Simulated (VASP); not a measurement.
Crystal: LiRh.

```
CELL_PARAMETERS angstrom
2.65230 0.00000 0.00000
-1.32615 2.29696 0.00000
0.00000 0.00000 4.32660
ATOMIC_POSITIONS crystal
Rh 0.66667 0.33333 0.00000
Li 0.00000 0.00000 0.50000
```

The cell comes from a database or a generator and needn't be the stable form of this composition.

| Quantity | Value |
| --- | --- |
| Program | VASP 6.6.1 |
| Task | relaxation of cell and atoms |
| Functional | vdW-DF |
| Potentials or basis | VASP PAW PBE potentials, release 64 (Rh_pv, Li_sv) |
| Cutoff | 600 eV |
| k mesh | 11 × 11 × 6 |
| Occupations | fermi-dirac, width 0.05 eV |
| Spin | no spin polarisation |

At the start: pressure 6.1 GPa; volume 13.18 Å³/atom.

Problem. How do energy, volume and symmetry change on relaxing?

Solution. Over 8 steps the energy falls by 13.8 meV/atom and the volume is 13.82 Å³/atom (+4.9 %); space group P-6m2 (No. 187, to 0.05 Å).

The path:
| step | energy change (eV) | largest force (eV/Å) | pressure (GPa) | volume (Å³) |
| --- | --- | --- | --- | --- |
| 1 | 0.0000 | 0.0000 | 6.13 | 26.36 |
| 2 | -0.0212 | 0.0000 | -2.48 | 28.32 |
| 3 | -0.0277 | 0.0000 | 0.04 | 27.64 |
| 4 | -0.0277 | 0.0000 | -0.06 | 27.67 |
| 5 | -0.0277 | 0.0000 | 0.06 | 27.65 |
| 6 | -0.0277 | 0.0000 | 0.02 | 27.65 |
| 7 | -0.0277 | 0.0000 | 0.10 | 27.64 |
| 8 | -0.0277 | 0.0000 | 0.08 | 27.65 |

Final structure:
```cif
data_structure
_symmetry_space_group_name_H-M 'P 1'
_symmetry_Int_Tables_number 1
_cell_length_a 2.7068
_cell_length_b 2.7068
_cell_length_c 4.3569
_cell_angle_alpha 90.000
_cell_angle_beta 90.000
_cell_angle_gamma 120.000
_cell_volume 27.65
loop_
_atom_site_label
_atom_site_type_symbol
_atom_site_fract_x
_atom_site_fract_y
_atom_site_fract_z
_atom_site_occupancy
Rh1 Rh 0.66667 0.33333 0.00000 1
Li1 Li 0.00000 0.00000 0.50000 1
```

Caveat: the cutoff is under 1.25 times the usual one of these potentials, so pressure, stress and relaxed cells hold a basis-set (Pulay) error; the PAW data sets were made with another functional, which shifts forces and pressure a little.

Run time: the vdW-DF cell relaxation behind this (2 atoms in its input) took 2.1 min of wall time on one MPI rank of Intel Xeon 6975P-C (Granite Rapids). Command: `mpirun -np 1 vasp_std > vasp.out`. The host was shared with other jobs.
